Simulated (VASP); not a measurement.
# P2W: vacancies and antisites compared, part 2 of 3

Aim: formation energies of the vacancies and antisites of P2W, in the two limits of its composition. The start is a cell from a database of measured crystal structures.

VASP 6.6.1, plane waves and PAW; the level of theory is named at each step.

So far. Step 6 (Relaxing the defect, 35 atoms, defect W vacancy): The 7 first neighbours (P) lie 2.48 Å from the site in the perfect crystal and 2.41 Å on average after the relaxation (-2.9 %, spread from 2.34 to 2.50 Å).

**7. Energies of this defect, 35 atoms, defect vacancy, element W**

This step: point defect, PBEsol; plane waves and PAW (VASP 6.6.1).

This step runs nothing: it gathers the runs above.

This step gave:

* formation energy of the neutral defect: 3.121 eV
* host formation enthalpy: -0.4759 eV/atom

Formation energy:

```
formation energy (eV)  largest move (Å)
                3.121            0.2101
```

The formation energy is the energy of the relaxed defect cell less that of the perfect cell, with each removed atom booked to its reference and each added atom taken from it.

References, in eV an atom: P -5.758 (crystal Cmce) and W -13.879 (crystal Im-3m). They were run at the supercell's cutoff and functional, without U, and count each element from its own phase.

**8. Relaxing the defect, 35 atoms, defect P vacancy**

This step: PBEsol; plane waves and PAW (W, P) (VASP 6.6.1).

System of this step: P23W12. The cell holds 35 atoms: 12 W and 23 P. Its edges and angles: a = 7.607 Å, b = 7.607 Å, c = 9.459 Å, α = 78.0°, β = 78.0°, γ = 94.0°. It derives from P2W. Nearest the centre at fractional (0.353, 0.946, 0.117): P24 at 2.16 Å, W1 at 2.48 Å, W9 at 2.49 Å, W12 at 2.49 Å, P32 at 3.10 Å, P35 at 3.10 Å, P23 at 3.11 Å, P20 at 3.11 Å.

INCAR

```
SYSTEM = P23W12
PREC = Normal
ENCUT = 300
EDIFF = 1E-05
NELM = 120
ISMEAR = 1
SIGMA = 0.2
LREAL = Auto
ALGO = Fast
GGA = PS
LORBIT = 11
LWAVE = .FALSE.
LCHARG = .TRUE.
KPAR = 4
NCORE = 2
IBRION = 2
NSW = 50
ISIF = 2
EDIFFG = -0.03
POTIM = 0.4
MAXMIX = 40
ISYM = 2
```

POSCAR

```
P23W12
1.0
    1.5765670832      5.5614396217      4.9446557698
    1.5765670832     -5.5614396217      4.9446557698
    9.4594024992      0.0000000000      0.0000000000
W P
12 23
Direct
    0.6574061900      0.8430688400      0.0832541600
    0.6574061900      0.8430688400      0.4165874900
    0.1574061900      0.3430688400      0.2499208300
    0.6574061900      0.8430688400      0.7499208300
    0.1574061900      0.3430688400      0.5832541600
    0.1574061900      0.3430688400      0.9165874900
    0.5930688400      0.4074061900      0.1665874900
    0.5930688400      0.4074061900      0.4999208300
    0.0930688400      0.9074061900      0.3332541600
    0.5930688400      0.4074061900      0.8332541600
    0.0930688400      0.9074061900      0.6665874900
    0.0930688400      0.9074061900      0.9999208300
    0.3529419200      0.9464204000      0.4501062800
    0.8529419200      0.4464204000      0.2834396100
    0.3529419200      0.9464204000      0.7834396100
    0.8529419200      0.4464204000      0.6167729500
    0.8529419200      0.4464204000      0.9501062800
    0.1964204000      0.6029419200      0.0334396100
    0.1964204000      0.6029419200      0.3667729500
    0.6964204000      0.1029419200      0.2001062800
    0.1964204000      0.6029419200      0.7001062800
    0.6964204000      0.1029419200      0.5334396100
    0.6964204000      0.1029419200      0.8667729500
    0.3789243200      0.2382383200      0.0638062300
    0.3789243200      0.2382383200      0.3971395600
    0.8789243200      0.7382383200      0.2304728900
    0.3789243200      0.2382383200      0.7304728900
    0.8789243200      0.7382383200      0.5638062300
    0.8789243200      0.7382383200      0.8971395600
    0.9882383200      0.1289243200      0.1471395600
    0.9882383200      0.1289243200      0.4804728900
    0.4882383200      0.6289243200      0.3138062300
    0.9882383200      0.1289243200      0.8138062300
    0.4882383200      0.6289243200      0.6471395600
    0.4882383200      0.6289243200      0.9804728900
```

KPOINTS

```
Automatic mesh
0
Gamma
3 3 3
0 0 0
```

Potentials, in the order of the species: W and P (PBE family, release 64).

Run with:

```bash
$ mpirun -np 8 vasp_std
```

It took 5.7 min on 8 MPI ranks of Intel Xeon Platinum 8488C (Sapphire Rapids), shared host; peak memory 2.3 GiB; 45 min of CPU time.

This run has no spin polarisation. Its electron count is odd, so without a moment it is a metal by construction.

Relaxation path:

| step | energy less that of the first step (eV) | largest force (eV/Å) |
| --- | --- | --- |
| 1 | 0.0000 | 1.5732 |
| 2 | -0.1982 | 1.1297 |
| 3 | -0.2281 | 0.9062 |
| 4 | -0.3106 | 0.5618 |
| 5 | -0.3304 | 0.2827 |
| 6 | -0.3620 | 0.1282 |
| 7 | -0.3629 | 0.1528 |
| 8 | -0.3720 | 0.0879 |
| 9 | -0.3724 | 0.0917 |
| 10 | -0.3760 | 0.0592 |
| 11 | -0.3764 | 0.0613 |
| 12 | -0.3778 | 0.0448 |
| 13 | -0.3779 | 0.0409 |
| 14 | -0.3784 | 0.0207 |

The atoms that moved most (Å):

| atom | dx | dy | dz | length |
| --- | --- | --- | --- | --- |
| P24 | -0.007 | 0.137 | -0.262 | 0.295 |
| W1 | -0.007 | 0.059 | 0.054 | 0.080 |
| P15 | 0.048 | -0.005 | 0.013 | 0.050 |
| P19 | -0.039 | -0.014 | 0.026 | 0.049 |
| P29 | 0.019 | 0.029 | 0.033 | 0.048 |
| P13 | -0.047 | 0.000 | 0.001 | 0.047 |
| W12 | -0.017 | -0.041 | 0.016 | 0.047 |
| W9 | 0.020 | -0.043 | 0.002 | 0.047 |

The relaxed structure:

```xyz
35
Lattice="1.5766 5.5614 4.9447 1.5766 -5.5614 4.9447 9.4594 0.0000 0.0000" Properties=species:S:1:pos:R:3 pbc="T T T"
W     3.1464   -0.9740    7.4732
W     6.2971   -1.0375    7.4291
W     3.1483   -1.0188    2.4638
W     9.4787   -1.0303    7.4307
W     6.3019   -1.0515    2.4834
W     9.4704   -1.0268    2.4788
W     3.1382    1.0394    4.9154
W     6.3020    1.0179    4.9595
W     4.7494   -4.5720    4.9486
W     9.4766    1.0262    4.9259
W     7.8858   -4.5230    4.9630
W    11.0186   -4.5699    4.9634
P     6.2588   -3.3010    6.4257
P     4.7181    2.2467    6.4241
P     9.5078   -3.3056    6.4378
P     7.8911    2.2319    6.4278
P    11.0367    2.2540    6.4208
P     1.6083   -2.2728    3.9766
P     4.6905   -2.2751    3.9785
P     3.1272    3.2973    3.9321
P     7.8869   -2.2573    3.9631
P     6.3122    3.2835    3.9419
P     9.4808    3.2907    3.9372
P     1.5698    0.9191    2.7899
P     4.7244    0.7764    3.0522
P     4.7206    0.8096    8.0337
P     7.8859    0.7656    3.0622
P     7.8802    0.7814    8.0341
P    11.0546    0.8117    8.0291
P     3.1572    4.7648    5.5204
P     6.3147    4.7644    5.5228
P     4.7077   -0.7884    5.5542
P     9.4510    4.7647    5.5351
P     7.8892   -0.7800    5.5428
P    11.0447   -0.7606    5.5150
```

Numbers from this step:

- electronic cycles: 107
- electrons: 187
- free energy (TOTEN): -312.6256 eV
- energy at zero smearing: -312.6265 eV
- Fermi energy: 8.869 eV

Valence density in the ac plane at fractional y = 0.946, through the centre, with atoms of W and P within 0.45 Å of it. It is the smooth field of the valence electrons, not physical close to the nuclei.

Values in e/Å³, 13 rows by 16 columns, each cell a mean:
```
0.57 0.64 0.63 0.46 0.29 0.18 0.10 0.07 0.11 0.25 0.42 0.43 0.29 0.20 0.22 0.34
0.35 0.35 0.37 0.48 0.66 0.61 0.45 0.26 0.18 0.26 0.41 0.40 0.26 0.18 0.20 0.28
0.33 0.31 0.30 0.47 0.70 0.16 0.34 0.66 0.39 0.38 0.49 0.46 0.29 0.19 0.20 0.27
0.55 0.58 0.52 0.46 0.59 0.60 0.55 0.55 0.38 0.42 0.52 0.47 0.34 0.21 0.21 0.32
0.60 0.70 0.67 0.47 0.31 0.26 0.21 0.16 0.17 0.28 0.43 0.43 0.29 0.20 0.20 0.32
0.37 0.42 0.45 0.46 0.46 0.39 0.25 0.14 0.14 0.25 0.39 0.38 0.25 0.18 0.20 0.28
0.33 0.29 0.29 0.46 0.71 0.43 0.50 0.49 0.29 0.32 0.44 0.41 0.26 0.18 0.21 0.29
0.51 0.49 0.43 0.49 0.71 0.38 0.41 0.69 0.44 0.45 0.53 0.47 0.33 0.21 0.22 0.35
0.64 0.72 0.66 0.47 0.40 0.43 0.39 0.30 0.25 0.33 0.48 0.47 0.32 0.21 0.22 0.37
0.44 0.52 0.51 0.30 0.16 0.11 0.08 0.08 0.12 0.25 0.41 0.40 0.26 0.18 0.20 0.29
0.32 0.29 0.22 0.15 0.09 0.06 0.05 0.05 0.11 0.26 0.42 0.42 0.27 0.18 0.20 0.27
0.38 0.37 0.26 0.15 0.09 0.06 0.05 0.06 0.12 0.33 0.52 0.48 0.34 0.21 0.21 0.28
0.61 0.67 0.60 0.30 0.13 0.07 0.05 0.05 0.11 0.30 0.51 0.47 0.36 0.23 0.23 0.36
```
Columns run along a (7.6 Å), rows up along c (9.5 Å). Atoms in or near the plane, at fractional coordinates: W at (0.09, 0.34), W at (0.10, 0.67), W at (0.09, 0.00), P at (0.35, 0.45), P at (0.35, 0.79).

The run ended after 14 ionic steps, 0.378 eV below its first step, once the forces on the free atoms met EDIFFG = -0.03.

The 1 first neighbours (P) lie 2.16 Å from the site in the perfect crystal and 1.87 Å on average after the relaxation (-13.1 %).

**9. This defect's formation energies, 35 atoms, defect vacancy, element P**

This step: point defect, PBEsol; plane waves and PAW (VASP 6.6.1).

This step runs nothing: it gathers the runs above.

This step gave:

| Item | Value |
| --- | --- |
| formation energy of the neutral defect | 3.490 eV |

Formation energy:

| formation energy (eV) | largest move (Å) |
| --- | --- |
| 3.49 | 0.2954 |

E_f is E(defect cell) less E(perfect cell), corrected for the atoms exchanged with their references.

References, in eV an atom: P -5.758 (crystal Cmce) and W -13.879 (crystal Im-3m). They were run at the supercell's cutoff and functional, without U, and count each element from its own phase.

**10. The defect cell, 36 atoms, defect W on the P site**

This step: PBEsol; plane waves and PAW (W, P) (VASP 6.6.1).

System of this step: P23W13. The cell holds 36 atoms: 13 W and 23 P. Cell: a = 7.607 Å, b = 7.607 Å, c = 9.459 Å, α = 78.0°, β = 78.0°, γ = 94.0°. It derives from P2W. Nearest the centre at fractional (0.353, 0.946, 0.117): W13 at 0.00 Å, P25 at 2.16 Å, W1 at 2.48 Å, W9 at 2.49 Å, W12 at 2.49 Å, P33 at 3.10 Å, P36 at 3.10 Å, P24 at 3.11 Å.

INCAR: that of step 8 with these lines changed.

```diff
@@ -1,2 +1,2 @@
-SYSTEM = P23W12
+SYSTEM = P23W13
 PREC = Normal
```

POSCAR: that of step 8 with these lines changed.

```diff
@@ -1,2 +1,2 @@
-P23W12
+P23W13
 1.0
@@ -6,3 +6,3 @@
 W P
-12 23
+13 23
 Direct
@@ -20,2 +20,3 @@
     0.0930688400      0.9074061900      0.9999208300
+    0.3529419200      0.9464204000      0.1167729500
     0.3529419200      0.9464204000      0.4501062800
```

KPOINTS is that of step 8.

Run with:

```bash
$ mpirun -np 8 vasp_std
```

The job ended after 9.6 min (8 MPI ranks; peak memory 2.4 GiB).

Relaxation path (22 of 50):

| step | energy less that of the first step (eV) | largest force (eV/Å) |
| --- | --- | --- |
| 1 | 0.0000 | 3.7168 |
| 3 | -0.3980 | 0.9888 |
| 6 | -0.5475 | 0.2130 |
| 8 | -0.5656 | 0.1523 |
| 10 | -0.5721 | 0.1326 |
| 13 | -0.5784 | 0.0884 |
| 15 | -0.5817 | 0.0926 |
| 17 | -0.5846 | 0.1022 |
| 20 | -0.5892 | 0.2872 |
| 22 | -0.5917 | 0.2022 |
| 24 | -0.5991 | 0.2962 |
| 27 | -0.6240 | 0.6580 |
| 29 | -0.6269 | 0.7163 |
| 31 | -0.6262 | 0.7892 |
| 34 | -0.6442 | 0.7315 |
| 36 | -0.6888 | 0.5510 |
| 38 | -0.6975 | 0.4311 |
| 41 | -0.7436 | 0.4273 |
| 43 | -0.7680 | 0.1872 |
| 45 | -0.7882 | 0.1422 |
| 48 | -0.7996 | 0.0703 |
| 50 | -0.8022 | 0.0437 |

The atoms that moved most (Å):

| atom | dx | dy | dz | length |
| --- | --- | --- | --- | --- |
| W13 | 0.574 | 0.275 | -0.096 | 0.644 |
| W9 | 0.040 | -0.159 | -0.124 | 0.205 |
| W1 | -0.053 | 0.175 | 0.064 | 0.193 |
| P30 | -0.063 | 0.091 | 0.080 | 0.137 |
| P20 | -0.102 | -0.068 | -0.035 | 0.128 |
| P21 | -0.074 | -0.054 | -0.075 | 0.119 |
| P14 | -0.086 | -0.055 | 0.060 | 0.118 |
| P25 | -0.037 | 0.071 | -0.083 | 0.115 |

The relaxed structure:

```xyz
36
Lattice="1.5766 5.5614 4.9447 1.5766 -5.5614 4.9447 9.4594 0.0000 0.0000" Properties=species:S:1:pos:R:3 pbc="T T T"
W     3.1002   -0.8579    7.4836
W     6.2639   -1.0604    7.3982
W     3.1239   -1.0297    2.4512
W     9.4611   -1.0285    7.4433
W     6.2862   -1.0676    2.5126
W     9.4510   -1.0356    2.4796
W     3.1227    0.9996    4.9644
W     6.2963    1.0142    4.9599
W     4.7696   -4.6878    4.8234
W     9.4595    1.0349    4.9373
W     7.8461   -4.5341    4.9784
W    11.0616   -4.5072    4.9874
W     3.7275   -3.0254    6.3288
P     6.2205   -3.3555    6.4851
P     4.7113    2.2635    6.3891
P     9.4797   -3.2987    6.4496
P     7.8842    2.2469    6.4146
P    11.0152    2.2600    6.4306
P     1.6031   -2.2445    3.9889
P     4.6276   -2.3292    3.9178
P     3.0796    3.2463    3.8771
P     7.8820   -2.2686    3.9748
P     6.2881    3.2689    3.9323
P     9.4789    3.3101    3.9484
P     1.5391    0.8530    2.9684
P     4.7178    0.7228    3.0966
P     4.7288    0.8272    7.9983
P     7.8773    0.7713    3.0634
P     7.9122    0.7562    7.9622
P    10.9729    0.8737    8.0767
P     3.0915    4.7521    5.4787
P     6.3543    4.7065    5.5415
P     4.6717   -0.7783    5.5268
P     9.4546    4.7844    5.5426
P     7.8829   -0.7915    5.5417
P    11.0421   -0.7911    5.5634
```

The run used up its steps with a largest force of 0.04 eV/Å at its last finished step, so it is continued.

**11. Going on with the relaxation**

The relaxation goes on from its last finished geometry.

INCAR: that of step 10 with these lines changed.

```diff
@@ -15,3 +15,3 @@
 NCORE = 2
-IBRION = 2
+IBRION = 1
 NSW = 50
@@ -19,3 +19,3 @@
 EDIFFG = -0.03
-POTIM = 0.4
+POTIM = 0.3
 MAXMIX = 40
```

POSCAR

```
P23W13
1.0
    1.5765670832      5.5614396217      4.9446557698
    1.5765670832     -5.5614396217      4.9446557698
    9.4594024992      0.0000000000      0.0000000000
W P
13 23
Direct
    0.6796041972      0.8338665092      0.0754920969
    0.6527669309      0.8434407026      0.4128194563
    0.1552879656      0.3404333659      0.2476195590
    0.6601865573      0.8451263047      0.7492917245
    0.1580950393      0.3500515315      0.5798507449
    0.1576304936      0.3438355368      0.9155293175
    0.5918677498      0.4121301398      0.1627869605
    0.5927251037      0.4103650737      0.4984305236
    0.0662791900      0.9091893705      0.3416348290
    0.5923004465      0.4062211246      0.8335909353
    0.0957742355      0.9110458159      0.6616493103
    0.0990975245      0.9095412944      0.0012665038
    0.3679689290      0.9119660100      0.1807293462
    0.3540926570      0.9574457447      0.4390072536
    0.8495561374      0.4425641566      0.2827038066
    0.3556168452      0.9487480750      0.7847512456
    0.8506506833      0.4466321716      0.6172679413
    0.8534448481      0.4470664508      0.9477175924
    0.2015597552      0.6051500202      0.0350248969
    0.1867526804      0.6055691477      0.3571537714
    0.6839060457      0.1001908095      0.1948795730
    0.1979783557      0.6058858092      0.6992675189
    0.6915218907      0.1037497827      0.5321971719
    0.6968564605      0.1016680475      0.8689713413
    0.3768511714      0.2234726216      0.0626514132
    0.3781092248      0.2481351838      0.3943712750
    0.8831491514      0.7344153184      0.2303109330
    0.3791126299      0.2404209701      0.7294977457
    0.8731184641      0.7371453698      0.5680651266
    0.8952573362      0.7381646033      0.8877656000
    0.9812359592      0.1267605767      0.1421498279
    0.9834915950      0.1372164727      0.4849613719
    0.4888929827      0.6288406322      0.3075779980
    0.9906023388      0.1303192807      0.8126741307
    0.4892164898      0.6315309187      0.6465535730
    0.4914418749      0.6336949969      0.9797875842
```

KPOINTS is that of step 10.

Run with:

```bash
$ mpirun -np 8 vasp_std
```

The job ended after 47 s (8 MPI ranks; peak memory 2.2 GiB).

No atom moved by 0.005 Å in the relaxation.

This step gave:

```yaml
electronic_cycles: 22
electrons: 193
free_energy_toten: -325.6867 eV
energy_at_zero_smearing: -325.6930 eV
fermi_energy: 9.314 eV
```

Valence density in the ac plane at fractional y = 0.946, through the centre, with atoms of W and P within 0.45 Å of it. It is the smooth field of the valence electrons, not physical close to the nuclei.

Values in e/Å³, 13 rows by 16 columns, each cell a mean:
```
0.53 0.62 0.62 0.47 0.31 0.21 0.12 0.09 0.12 0.24 0.40 0.44 0.31 0.20 0.21 0.30
0.32 0.32 0.35 0.46 0.64 0.60 0.43 0.24 0.17 0.25 0.40 0.41 0.27 0.18 0.19 0.26
0.33 0.30 0.28 0.45 0.70 0.18 0.33 0.66 0.39 0.37 0.49 0.46 0.29 0.18 0.20 0.27
0.54 0.57 0.50 0.46 0.60 0.60 0.54 0.58 0.40 0.42 0.53 0.48 0.34 0.21 0.21 0.32
0.60 0.71 0.68 0.47 0.32 0.27 0.22 0.18 0.18 0.28 0.44 0.43 0.29 0.20 0.21 0.33
0.38 0.44 0.47 0.45 0.43 0.36 0.23 0.13 0.14 0.25 0.39 0.37 0.25 0.17 0.20 0.27
0.32 0.29 0.30 0.47 0.72 0.49 0.53 0.48 0.29 0.32 0.44 0.39 0.25 0.18 0.20 0.28
0.54 0.49 0.40 0.43 0.66 0.36 0.43 0.71 0.45 0.46 0.52 0.46 0.32 0.22 0.24 0.41
0.67 0.75 0.58 0.44 0.48 0.59 0.57 0.41 0.29 0.36 0.49 0.46 0.32 0.22 0.25 0.44
0.48 0.52 0.55 0.51 0.54 0.48 0.50 0.34 0.23 0.30 0.41 0.39 0.25 0.18 0.22 0.34
0.32 0.29 0.30 0.36 0.54 0.65 0.71 0.53 0.35 0.34 0.42 0.39 0.26 0.18 0.21 0.29
0.39 0.38 0.33 0.32 0.38 0.52 0.52 0.48 0.41 0.40 0.45 0.45 0.32 0.21 0.22 0.30
0.59 0.66 0.61 0.43 0.27 0.21 0.16 0.17 0.22 0.33 0.45 0.47 0.36 0.23 0.22 0.34
```
Columns run along a (7.6 Å), rows up along c (9.5 Å). Atoms in or near the plane, at fractional coordinates: W at (0.07, 0.34), W at (0.10, 0.66), W at (0.10, 0.00), W at (0.37, 0.18), P at (0.35, 0.44), P at (0.36, 0.78).

The run ended after 3 ionic steps, 0.001 eV below its first step, once the forces on the free atoms met EDIFFG = -0.03.

W left its start by 0.64 Å, and its nearest neighbours now lie at 2.39, 2.47 and 2.52 Å.

**12. This defect's formation energies, 36 atoms, defect substitution, element P**

This step: point defect, PBEsol; plane waves and PAW (VASP 6.6.1).

This step runs nothing: it gathers the runs above.

The formation energy is the energy of the relaxed defect cell less that of the perfect cell, with each removed atom booked to its reference and each added atom taken from it.

References, in eV an atom: P -5.758 (crystal Cmce) and W -13.879 (crystal Im-3m). They were run at the supercell's cutoff and functional, without U, and count each element from its own phase.

[end of part 2 of 3]

[Lines on the potential files, build, host, timing and source positions are cut from VASP's logs without a mark.]

[Logs are printed without paths, hosts, clocks, repeated set-up lines and the standing remarks that a program may print on its own settings, such as how far it seeks lower states.]

[Hosts, paths, dates, database ids (printed as entryN), source tags and the programs' standing remarks are cut or masked in the printed files.]

[Runs that stopped without an error message from VASP are left out.]

[In band tables of VASP the shares of atoms and orbitals are scaled to a sum of 1 inside the atoms' spheres.]
